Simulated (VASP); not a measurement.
**TiNbSbC with LDA: from relaxation to properties**

Wanted: the relaxed cell of TiNbSbC and its properties. The steps: rough relaxation of the start cell, relaxing cell and atoms (LDA), single point with fields (LDA), band structure (LDA), density of states (LDA) and elastic constants (LDA). The cell is invented: it takes the structure of a Materials Project entry for HfNbCN (space group 160 there), with some of its atoms replaced by other elements, volume scaled by an estimate. It may not be a known or stable phase.

Method: LDA; plane waves and PAW (Sb, Nb_sv, Ti_sv, C); invented cell, in VASP 6.6.1.

**1. The starting structure**

Before any relaxation, the start is as follows. The structure is trigonal, space group R3m (No. 160). The conventional cell has a = 3.537 Å, b = 3.537 Å, c = 17.433 Å, α = 90.00°, β = 90.00°, γ = 120.00°. Nearest to Sb lie 3 Ti at 2.52 Å and 3 Nb at 2.54 Å. Nearest to Nb lie 3 C at 2.47 Å and 3 Sb at 2.54 Å. Ti has 3 C at 2.49 Å and 3 Sb at 2.52 Å nearest. Nearest to C lie 3 Nb at 2.47 Å and 3 Ti at 2.49 Å. It derives from HfNbCN. it takes the structure of a Materials Project entry for HfNbCN (space group 160 there), with some of its atoms replaced by other elements, volume scaled by an estimate. Farther neighbours are not listed.

**2. Rough relaxation of the start cell**

The start is only an estimate, so a cheap relaxation brings it near a minimum before any careful run. LDA, the lowest rung, knows the local density alone.

Contents of INCAR:

```
SYSTEM = TiNbSbC
PREC = Normal
ENCUT = 520
EDIFF = 1E-05
NELM = 60
ISMEAR = -1
SIGMA = 0.05
LREAL = .FALSE.
ALGO = Fast
GGA = CA
NBANDS = 23
LORBIT = 11
LWAVE = .FALSE.
LCHARG = .FALSE.
KPAR = 2
IBRION = 2
NSW = 40
ISIF = 3
EDIFFG = -0.04
```

Contents of POSCAR:

```
TiNbSbC
1.0
    1.7685530000      1.0210740000      5.8110460000
   -1.7685530000      1.0210740000      5.8110460000
    0.0000000000     -2.0421490000      5.8110460000
Sb Nb Ti C
1 1 1 1
Direct
    0.7492530000      0.7492530000      0.7492530000
    0.5030270000      0.5030270000      0.5030270000
    0.9982540000      0.9982540000      0.9982540000
    0.2494660000      0.2494660000      0.2494660000
```

Contents of KPOINTS:

```
Automatic mesh
0
Gamma
5 5 5
0 0 0
```

PAW data sets: Sb, Nb_sv, Ti_sv and C (LDA family, release 64).

Launch:

```bash
$ mpirun -np 2 vasp_std
```

Planned after this: relaxing cell and atoms (LDA); single point with fields (LDA); band structure (LDA); density of states (LDA); elastic constants (LDA).

What does the calculation give for the relaxed volume?

With LDA, TiNbSbC relaxes to 14.99 Å³/atom in space group R3m (held by the symmetry of the run) and comes out as a metal. Not obtained: elastic constants (LDA), because the run hit its time limit. Band structure (LDA): Of the bands kept, 2 cross the Fermi level on this path.

```
relaxed volume                    : 14.99 Å³/atom
relaxed conventional cell a, b, c : 3.225, 3.225, 19.968 Å; angles 90.0, 90.0, 120.0°
band gap                          : none, a metal
```

Spin-orbit coupling is left out, and with elements this heavy it would split and shift bands near the Fermi level. The k-sampling is coarse for a metal, so the Fermi level, pressures and the shape of the cell carry errors. No search among competing phases was made. All values are for a static lattice at zero temperature.

Wall times in the study that this comes from, which may hold more runs than are used here (VASP, LDA, TiNbSbC, 4 atoms, cutoff 520 eV), all on 2 MPI ranks of Intel Xeon 6975P-C (Granite Rapids), shared host:

| run | k-mesh | wall time |
| --- | --- | --- |
| cell relaxation | 5×5×5 | 10 min |
| cell relaxation | 7×7×7 | 20 min |
| SCF | 7×7×7 | 3 min |
| SCF and bands | 7×7×7 | 11 min |
| SCF and DOS | 10×10×10 | 9.9 min |

[Lines on the potential files, build, host, timing and source positions are cut from VASP's logs without a mark.]

[Logs are printed without paths, hosts, clocks, repeated set-up lines and the standing remarks that a program may print on its own settings, such as how far it seeks lower states.]

[Hosts, paths, dates, database ids (printed as entryN), source tags and the programs' standing remarks are cut or masked in the printed files.]

[A measured line is paired with the nearest computed mode of its activity, which favours agreement.]

[In band tables of VASP the shares of atoms and orbitals are scaled to a sum of 1 inside the atoms' spheres.]
